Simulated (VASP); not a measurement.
# LiVP2HO8 (P1) in VASP: a series of runs, part 2 of 2

VASP 6.6.1. Earlier steps stand in the parts before.

**3. Single point, PBEsol, collinear spin, ferromagnetic start**

This run uses another cell than the first one, of 10.52 Å³/atom.

Input file INCAR:

```
SYSTEM = LiVP2HO8
PREC = Accurate ; ENCUT = 520
EDIFF = 1E-7 ; ISMEAR = -1
SIGMA = 0.05 ; LREAL = Auto
LASPH = .True. ; NELM = 150
ALGO = Normal ; ISIF = 2
LWAVE = .False. ; LCHARG = .False.
ISPIN = 2 ; MAGMOM = 0 0 1.5 1.5 0 0 0 0 0 0 0 0 0 0 0 0 0 0 0 0 0 0 0 0 0 0
LORBIT = 11 ; LMAXMIX = 4
GGA = PS ; NBANDS = 98
```

Input file KPOINTS:

```
regular mesh
0
Gamma
  2 1 1
  0 0 0
```

Input file POSCAR:

```
LiVP2HO8
1.0
    4.8243280000      0.0000000000      0.0000000000
    0.0000000000      7.9294580000      0.0000000000
   -1.9212180000      0.0000000000      7.1499370000
Li V H P O
2 2 2 4 16
Direct
    0.8537918929      0.3724088078      0.3884369890
    0.1058209875      0.8438281658      0.5547601329
    0.2680997570      0.4965030397      0.7729998180
    0.7458059030      1.0043561615      0.2429252174
    0.2805512909      0.5177529158      0.2588834000
    0.7511968021     -0.0061668780      0.7486499531
    0.8780797241      0.3476404062      0.0126714403
    0.1152604854      0.8509408840      0.9825820843
    0.3747502708      0.1451297176      0.5110394679
    0.6265381788      0.6538025676      0.4978225682
    0.8874910710      0.5546659053      0.6032360845
    0.7833975763      0.1772882838      0.0782664239
    0.9137164994      0.8412933141      0.1126723214
    0.0144022775      0.4470545149      0.1867988487
    0.1145134515      0.0408098511      0.3993042176
    0.2629938116      0.3106265271      0.5753477268
    0.9981644868      0.9574298773      0.8040070843
    0.0491585114      0.3403006864      0.8665111315
    0.3972735582      0.6798573118      0.6034598627
    0.5159940348      0.0349456419      0.6789570314
    0.2248735301      0.6777260186      0.9351690791
    0.3916358662      0.9486146468      0.1034134986
    0.5008165680      0.5439211608      0.3178209822
    0.6030185755      0.1593677651      0.3948845983
    0.7160525849      0.8227548465      0.4291925929
    0.6145162321      0.4535114506      0.8956442553
```

Potentials or basis: VASP PAW PBE potentials, release 64 (Li_sv, V_sv, H, P, O).

Command:

```sh
> cat potpaw_PBE.64/Li_sv/POTCAR potpaw_PBE.64/V_sv/POTCAR potpaw_PBE.64/H/POTCAR potpaw_PBE.64/P/POTCAR potpaw_PBE.64/O/POTCAR > POTCAR
> mpirun -np 1 vasp_std > vasp.out
```

OUTCAR:

```text
SYSTEM = LiVP2HO8
   PREC = Accurate
   ENCUT = 520
   EDIFF = 1E-7
   ISMEAR = -1
   LREAL = Auto
   LASPH = .True.
   NELM = 150
   ISIF = 2
   ISPIN = 2
   LORBIT = 11
   GGA = PS

 ion  position               nearest neighbor table
   1  0.854  0.372  0.388-  14 1.94  24 2.09  11 2.12  23 2.14  16 2.15  10 2.70
   2  0.106  0.844  0.555-  25 1.88  19 1.88  15 1.95  17 2.23  10 2.70   9 2.78
   3  0.268  0.497  0.773-  26 1.72  18 1.87  21 1.92  11 1.99  16 2.07  19 2.12
   4  0.746  0.004  0.243-  22 1.81  12 1.87  15 1.88  24 1.91  13 1.91  25 2.02
   5  0.281  0.518  0.259-  23 1.06  14 1.38
   6  0.751  0.994  0.749-  20 1.16  17 1.19
   7  0.878  0.348  0.013-  14 1.51  18 1.52  12 1.54  26 1.58
   8  0.115  0.851  0.983-  13 1.54  21 1.54  17 1.55  22 1.60
   9  0.375  0.145  0.511-  20 1.53  16 1.54  15 1.55  24 1.57   2 2.78
  10  0.627  0.654  0.498-  11 1.52  19 1.53  25 1.53  23 1.58   2 2.70   1 2.70
  11  0.887  0.555  0.603-  10 1.52   3 1.99   1 2.12
  12  0.783  0.177  0.078-   7 1.54   4 1.87
  13  0.914  0.841  0.113-   8 1.54   4 1.91
  14  0.014  0.447  0.187-   5 1.38   7 1.51   1 1.94
  15  0.115  0.041  0.399-   9 1.55   4 1.88   2 1.95
  16  0.263  0.311  0.575-   9 1.54   3 2.07   1 2.15
  17  0.998  0.957  0.804-   6 1.19   8 1.55   2 2.23
  18  0.049  0.340  0.867-   7 1.52   3 1.87
  19  0.397  0.680  0.603-  10 1.53   2 1.88   3 2.12
  20  0.516  0.035  0.679-   6 1.16   9 1.53
[... 618 lines left out ...]
  volume of cell :      273.52
      direct lattice vectors                 reciprocal lattice vectors
     4.824328000  0.000000000  0.000000000     0.207282755  0.000000000  0.055697744
     0.000000000  7.929458000  0.000000000     0.000000000  0.126112024  0.000000000
    -1.921218000  0.000000000  7.149937000     0.000000000  0.000000000  0.139861372

 POSITION                                       TOTAL-FORCE (eV/Angst)
 -----------------------------------------------------------------------------------
      3.37270      2.95300      2.77730        -0.133790      0.048252      0.193877
     -0.55530      6.69110      3.96650         0.276511      0.399422      0.728842
     -0.19170      3.93700      5.52690        -1.515217      0.803929     -1.513285
      3.13130      0.03454      1.73690        -1.124376     -1.106574     -0.718530
      0.85610      4.10550      1.85100         0.164260     -0.139125      0.073968
      2.18570      7.88056      5.35280        -0.087507      0.328513     -0.359752
[... 18 lines left out ...]
      2.62990      6.52400      3.06870         0.314195      0.164137      0.191800
      1.24390      3.59610      6.40380         0.119847     -0.718248      0.868464
 -----------------------------------------------------------------------------------
    total drift:                                0.006205      0.010285      0.004227

  FREE ENERGIE OF THE ION-ELECTRON SYSTEM (eV)
  ---------------------------------------------------
  free  energy   TOTEN  =      -191.2474616496 eV

  energy  without entropy=     -191.1575853183  energy(sigma->0) =     -191.20252348

 total charge

# of ion       s       p       d       tot
------------------------------------------
    1        2.015   0.050   0.000   2.065
    2        2.023   0.065   0.000   2.088
    3        2.271   6.323   2.897  11.491
    4        2.279   6.353   2.903  11.534
    5        0.495   0.115   0.000   0.610
    6        0.467   0.113   0.000   0.580
[... 18 lines left out ...]
   25        1.553   3.625   0.000   5.177
   26        1.571   3.587   0.000   5.159
--------------------------------------------------
tot         38.132  76.657   5.800 120.588

 magnetization (x)

# of ion       s       p       d       tot
------------------------------------------
    1        0.000   0.000   0.000   0.000
    2        0.000  -0.000   0.000  -0.000
    3        0.001   0.001   0.124   0.126
    4        0.006   0.008   0.939   0.954
    5        0.000   0.000   0.000   0.000
    6       -0.000  -0.000   0.000  -0.000
[... 18 lines left out ...]
   25       -0.001   0.002   0.000   0.001
   26        0.000  -0.001   0.000  -0.000
--------------------------------------------------
tot          0.011  -0.055   1.062   1.018
```

OSZICAR:

```text
N       E                     dE             d eps       ncg     rms          rms(c)
DAV:   1     0.141664175429E+04    0.14166E+04   -0.81708E+04   792   0.154E+03
DAV:   2    -0.100238963871E+03   -0.15169E+04   -0.14573E+04   912   0.416E+02
[... 39 lines left out ...]
DAV:  42    -0.191247462484E+03   -0.33317E-05   -0.58792E-06   912   0.875E-03    0.329E-02
DAV:  43    -0.191247462653E+03   -0.16891E-06   -0.87229E-06   896   0.694E-03    0.297E-02
DAV:  44    -0.191247461446E+03    0.12064E-05   -0.78886E-06   888   0.706E-03    0.388E-03
DAV:  45    -0.191247461549E+03   -0.10311E-06   -0.19801E-06   848   0.369E-03    0.208E-03
DAV:  46    -0.191247461615E+03   -0.66048E-07   -0.12037E-06   640   0.205E-03    0.340E-03
DAV:  47    -0.191247461650E+03   -0.34341E-07   -0.49869E-07   544   0.150E-03
   1 F= -.19124746E+03 E0= -.19120252E+03  d E =-.898763E-01  mag=     1.1017
```

stdout:

```text
POSCAR found type information on POSCAR LiV H P O
 POSCAR found :  5 types and      26 ions
 scaLAPACK will be used
 -----------------------------------------------------------------------------
|                                                                             |
|                                                                             |
|     You enforced a specific xc type in the INCAR file but a different       |
|     I HOPE YOU KNOW WHAT YOU ARE DOING!                                     |
|                                                                             |
 -----------------------------------------------------------------------------

 LDA part: xc-table for (Slater+PW92), standard interpolation
 POSCAR, INCAR and KPOINTS ok, starting setup
 FFT: planning ... GRIDC
 FFT: planning ... GRID_SOFT
 FFT: planning ... GRID
 WAVECAR not read
 entering main loop
```

It took 14 min on 1 thread of Intel Xeon 8259CL, shared host; peak memory 0.49 GiB.

What came out:

```
Free energy                                           : -191.2475 eV
Largest force                                         : 2.294 eV/Å
Net moment                                            : 1.10 μB per cell
Site moments                                          : Li +0.00, -0.00; V +0.13, +0.95; H +0.00, -0.00; P +0.00, +0.01 (each value once); O +0.00, -0.00, -0.01, -0.03 (each value once) μB
Valence electrons inside the program's atomic spheres : Li 2.06, 2.09; V 11.49, 11.53; H 0.61, 0.58; P 2.43, 2.38, 2.40, 2.44; O 5.19, 5.15, 5.14, 5.18, 5.13, 5.16, 5.20, 5.12, 5.21 (each value once)
```

Forces on the atoms (eV/Å):
```
Li  -0.134  0.048  0.194
Li   0.277  0.399  0.729
V   -1.515  0.804 -1.513
V   -1.124 -1.107 -0.719
H    0.164 -0.139  0.074
H   -0.088  0.329 -0.360
P   -0.464  0.191  0.938
P    1.115  1.355  0.340
P    0.939 -0.823  1.655
P   -0.475 -0.012 -2.245
O    0.492 -0.091  0.240
O    0.428  0.925 -1.109
O    0.305 -0.577 -0.537
O   -0.079 -0.014  0.231
O    0.207  0.343 -0.102
O    0.243  0.553 -0.560
O    0.417 -1.281  0.595
O    1.288 -0.759  0.309
O   -0.443 -0.721  0.973
O   -0.855  0.308  0.199
O   -0.288 -0.284 -0.303
O   -0.486 -0.420 -0.477
O    0.375  0.067  0.510
O   -0.732  1.461 -0.124
O    0.314  0.164  0.192
O    0.120 -0.718  0.868
```

Caveat: the k points lie up to 0.88 Å⁻¹ apart; the cutoff is under 1.25 times the usual one of these potentials, so pressure, stress and relaxed cells hold a basis-set (Pulay) error; the PAW data sets were made with another functional, which shifts forces and pressure a little; semilocal functionals often make such compounds metallic where correlation or magnetic order opens a gap, which also shifts bond lengths.

**4. Single point, PBEsol, collinear spin, ferromagnetic start**

This run uses another cell than the first one, of 10.74 Å³/atom.

Input file INCAR:

```
ALGO     = Normal         # electronic algorithm
EDIFF    = 1E-6           # SCF threshold, eV
ENCUT    = 520            # plane-wave cutoff, eV
GGA      = PS             # functional
ISIF     = 2              # what is computed and relaxed
ISMEAR   = -1             # smearing method
ISPIN    = 2              # spin polarisation
LASPH    = True           # aspherical terms in the spheres
LCHARG   = True           # write CHGCAR
LELF     = True           # ELF
LMAXMIX  = 4              # l up to which the mixer works
LORBIT   = 11             # projections on sites
LREAL    = Auto         
LVHAR    = True         
LWAVE    = False          # write WAVECAR
MAGMOM   = 0 0 1.5 1.5 0 0 0 0 0 0 0 0 0 0 0 0 0 0 0 0 0 0 0 0 0 0 # initial moments
NBANDS   = 98             # bands
NELM     = 150            # most SCF steps
PREC     = Accurate       # precision mode
SIGMA    = 0.05           # smearing width, eV
```

Input file KPOINTS:

```
k-points
0
Gamma
  2 1 1
```

Input file POSCAR:

```
LiVP2HO8
1.0
    4.8578050000      0.0000000000      0.0000000000
    0.0000000000      7.9844810000      0.0000000000
   -1.9345490000      0.0000000000      7.1995510000
Li V H P O
2 2 2 4 16
Direct
    0.8519641152      0.3701179826      0.3919133290
    0.1223274394      0.8576762848      0.5760220325
    0.2657741467      0.4967887080      0.7693674231
    0.7455986334      1.0033839394      0.2394732672
    0.2830728118      0.5262333269      0.2553631470
    0.7384022010     -0.0026175778      0.7317539663
    0.8800419119      0.3456455091      0.0185428230
    0.1133319764      0.8489468508      0.9792694017
    0.3758069991      0.1512559176      0.5120041514
    0.6255815212      0.6556468730      0.4921834709
    0.8938253583      0.5501797800      0.6019125359
    0.7907632706      0.1768305291      0.0718378132
    0.9179638603      0.8362221665      0.1133542911
    0.0155337087      0.4440488994      0.1881367324
    0.1075359380      0.0437473644      0.3996221431
    0.2687323546      0.3187808951      0.5732857507
    0.9938320635      0.9498175273      0.8064113998
    0.0557012015      0.3386193793      0.8761657498
    0.4019834957      0.6795056560      0.6056488800
    0.5018403980      0.0438099859      0.6764588514
    0.2193390916      0.6774391473      0.9375862467
    0.3851731263      0.9445322745      0.0974366318
    0.5025595142      0.5468232688      0.3201449646
    0.5984284401      0.1633794357      0.3918994393
    0.7216082980      0.8267287504      0.4316935876
    0.6112580107      0.4531415379      0.8938890772
```

Potentials or basis: VASP PAW PBE potentials, release 64 (Li_sv, V_sv, H, P, O).

Command:

```sh
> cat potpaw_PBE.64/Li_sv/POTCAR potpaw_PBE.64/V_sv/POTCAR potpaw_PBE.64/H/POTCAR potpaw_PBE.64/P/POTCAR potpaw_PBE.64/O/POTCAR > POTCAR
> mpirun -np 1 vasp_std > vasp.out
```

OUTCAR:

```text
EDIFF = 1E-6
   ENCUT = 520
   GGA = PS
   ISIF = 2
   ISMEAR = -1
   ISPIN = 2
   LASPH = True
   LORBIT = 11
   LREAL = Auto
   NELM = 150
   PREC = Accurate

 ion  position               nearest neighbor table
   1  0.852  0.370  0.392-  14 1.98  24 2.06  11 2.10  16 2.16  23 2.16  10 2.72
   2  0.122  0.858  0.576-  19 1.94  15 1.97  25 1.98  17 2.11   9 2.75
   3  0.266  0.497  0.769-  26 1.73  18 1.92  11 1.96  21 1.96  16 2.04  19 2.12
   4  0.746  0.003  0.239-  22 1.86  15 1.88  12 1.92  13 1.94  24 1.96  25 2.04
   5  0.283  0.526  0.255-  23 1.06  14 1.43
   6  0.738  0.997  0.732-  20 1.18  17 1.28
   7  0.880  0.346  0.019-  14 1.49  12 1.50  18 1.53  26 1.64
   8  0.113  0.849  0.979-  17 1.50  21 1.52  13 1.55  22 1.58
   9  0.376  0.151  0.512-  20 1.49  16 1.55  24 1.58  15 1.60   2 2.75
  10  0.626  0.656  0.492-  23 1.54  25 1.55  19 1.55  11 1.59   1 2.72
[... 621 lines left out ...]
  in kB      -40.2391997    -21.6264007     -4.8158347     -0.6976288     -7.1001244      3.7607183
  external PRESSURE =     -22.2271450 kB  Pullay stress =       0.0000000 kB

 VOLUME and BASIS-vectors are now :
 -----------------------------------------------------------------------------
  energy-cutoff  :      520.00
  volume of cell :      279.25
      direct lattice vectors                 reciprocal lattice vectors
     4.857805000  0.000000000  0.000000000     0.205854290  0.000000000  0.055313895
     0.000000000  7.984481000  0.000000000     0.000000000  0.125242956  0.000000000
    -1.934549000  0.000000000  7.199551000     0.000000000  0.000000000  0.138897551

 POSITION                                       TOTAL-FORCE (eV/Angst)
 -----------------------------------------------------------------------------------
      3.38050      2.95520      2.82160        -0.022976      0.094115      0.153350
     -0.52010      6.84810      4.14710         0.077077      0.207890      0.400534
     -0.19730      3.96660      5.53910        -1.215555      0.541831     -0.474038
      3.15870      0.02702      1.72410        -1.077468     -1.390746     -0.974746
      0.88110      4.20170      1.83850         0.158263     -0.313880      0.168320
      2.17140      7.96358      5.26830        -0.406628      0.218450      0.190404
[... 18 lines left out ...]
      2.67030      6.60100      3.10800         0.010089     -0.650130      0.458418
      1.24010      3.61810      6.43560         0.245270     -1.031057      1.139818
 -----------------------------------------------------------------------------------
    total drift:                                0.003322      0.006503      0.003677

  FREE ENERGIE OF THE ION-ELECTRON SYSTEM (eV)
  ---------------------------------------------------
  free  energy   TOTEN  =      -191.4593982323 eV

  energy  without entropy=     -191.3684262896  energy(sigma->0) =     -191.41391226

 total charge

# of ion       s       p       d       tot
------------------------------------------
    1        2.014   0.049   0.000   2.063
    2        2.018   0.057   0.000   2.075
    3        2.263   6.314   2.851  11.428
    4        2.259   6.314   2.847  11.420
    5        0.482   0.107   0.000   0.588
    6        0.430   0.090   0.000   0.520
[... 18 lines left out ...]
   25        1.553   3.595   0.000   5.148
   26        1.569   3.540   0.000   5.109
--------------------------------------------------
tot         38.040  76.442   5.698 120.181

 magnetization (x)

# of ion       s       p       d       tot
------------------------------------------
    1       -0.000   0.000   0.000   0.000
    2        0.000  -0.000   0.000  -0.000
    3        0.001   0.001   0.085   0.086
    4        0.007   0.009   1.042   1.058
    5        0.000   0.000   0.000   0.000
    6       -0.000  -0.000   0.000  -0.000
[... 18 lines left out ...]
   25       -0.001   0.003   0.000   0.002
   26        0.000  -0.006   0.000  -0.005
--------------------------------------------------
tot          0.008  -0.064   1.127   1.071
```

OSZICAR:

```text
N       E                     dE             d eps       ncg     rms          rms(c)
DAV:   1     0.138838127781E+04    0.13884E+04   -0.81545E+04   816   0.153E+03
DAV:   2    -0.100569969515E+03   -0.14890E+04   -0.14315E+04   906   0.407E+02
[... 13 lines left out ...]
DAV:  75    -0.191459385072E+03   -0.33586E-04   -0.17409E-04   912   0.250E-02    0.383E-02
DAV:  76    -0.191459394700E+03   -0.96286E-05   -0.38175E-05   856   0.127E-02    0.236E-02
DAV:  77    -0.191459397024E+03   -0.23233E-05   -0.12235E-05   632   0.695E-03    0.192E-02
DAV:  78    -0.191459396939E+03    0.84781E-07   -0.19623E-05   664   0.819E-03    0.119E-02
DAV:  79    -0.191459398207E+03   -0.12680E-05   -0.45742E-06   558   0.686E-03    0.998E-03
DAV:  80    -0.191459398232E+03   -0.25493E-07   -0.77717E-07   410   0.252E-03
   1 F= -.19145940E+03 E0= -.19141391E+03  d E =-.909719E-01  mag=     1.1479
```

stdout:

```text
POSCAR found type information on POSCAR LiV H P O
 POSCAR found :  5 types and      26 ions
 scaLAPACK will be used
 -----------------------------------------------------------------------------
|                                                                             |
|                                                                             |
|     You enforced a specific xc type in the INCAR file but a different       |
|     I HOPE YOU KNOW WHAT YOU ARE DOING!                                     |
|                                                                             |
 -----------------------------------------------------------------------------

 LDA part: xc-table for (Slater+PW92), standard interpolation
 POSCAR, INCAR and KPOINTS ok, starting setup
 FFT: planning ... GRIDC
 FFT: planning ... GRID_SOFT
 FFT: planning ... GRID
 WAVECAR not read
 entering main loop
```

Run time: 23 min. Hardware: 1 thread of Intel Xeon 8259CL, shared host; peak memory 0.49 GiB.

Results:

```yaml
Free_energy: -191.4594 eV
Largest_force: 2.471 eV/Å
Net_moment: 1.15 μB per cell
Site_moments: Li +0.00, -0.00; V +0.09, +1.06; H +0.00, -0.00; P +0.00, +0.01 (each value once); O +0.00, -0.00, -0.01, -0.04 (each value once) μB
Valence_electrons_inside_the_program's_atomic_spheres: Li 2.06, 2.08; V 11.43, 11.42; H 0.59, 0.52; P 2.45, 2.43, 2.40, 2.39; O 5.13, 5.18, 5.12, 5.19, 5.14, 5.22, 5.23, 5.15, 5.11 (each value once)
```

Forces on the atoms (eV/Å):
```
Li  -0.023  0.094  0.153
Li   0.077  0.208  0.401
V   -1.216  0.542 -0.474
V   -1.077 -1.391 -0.975
H    0.158 -0.314  0.168
H   -0.407  0.218  0.190
P   -0.136  1.377 -1.246
P    0.344  0.739  2.012
P   -0.138 -0.091 -1.328
P    0.583  0.298  0.597
O   -0.978  1.035 -0.881
O   -0.552 -0.656 -0.238
O    0.009  0.007 -0.396
O   -0.020  0.610  1.149
O    0.914  1.154  0.459
O    0.218 -0.035 -0.620
O   -0.533  0.109 -1.546
O    1.478 -0.152 -0.291
O    0.292 -0.538  0.320
O    0.916 -1.199  1.957
O    0.264 -1.361 -0.874
O    0.721  0.290  0.359
O   -0.075 -0.448 -0.675
O   -1.072  1.187  0.181
O    0.010 -0.650  0.458
O    0.245 -1.031  1.140
```

Caveat: the k points lie up to 0.87 Å⁻¹ apart; the cutoff is under 1.25 times the usual one of these potentials, so pressure, stress and relaxed cells hold a basis-set (Pulay) error; the PAW data sets were made with another functional, which shifts forces and pressure a little; semilocal functionals often make such compounds metallic where correlation or magnetic order opens a gap, which also shifts bond lengths. With open d or f shells a metallic result of PBEsol can be an artefact of self-interaction; +U or a hybrid may open a gap.

**5. The runs side by side**

| cell | gap on the mesh (eV) | moment (μB) | largest force (eV/Å) |
| --- | --- | --- | --- |
| a = 4.801, b = 7.892, c = 7.368 Å, angles 90.0, 105.0, 90.0°, 26 atoms, atomic positions A | none | 1.04 | 1.83 |
| a = 4.824, b = 7.929, c = 7.404 Å, angles 90.0, 105.0, 90.0°, 26 atoms, atomic positions B | none | 1.10 | 2.29 |
| a = 4.858, b = 7.984, c = 7.455 Å, angles 90.0, 105.0, 90.0°, 26 atoms, atomic positions C | none | 1.15 | 2.47 |

Alike in all rows: task single point; level PBEsol; potentials or basis VASP PAW PBE potentials, release 64 (Li_sv, V_sv, H, P, O); spin collinear, ferromagnetic start; k mesh 2 × 1 × 1; cutoff (eV) 520; smearing fermi-dirac 0.05 eV.

Caveats: all runs use coarse meshes; the cutoff is under 1.25 times the usual one of these potentials, so pressure, stress and relaxed cells hold a basis-set (Pulay) error; the PAW data sets were made with another functional, which shifts forces and pressure a little; semilocal functionals often make such compounds metallic where correlation or magnetic order opens a gap, which also shifts bond lengths.

Total energies depend on the potentials used, so only differences within one code and one set of settings carry meaning.
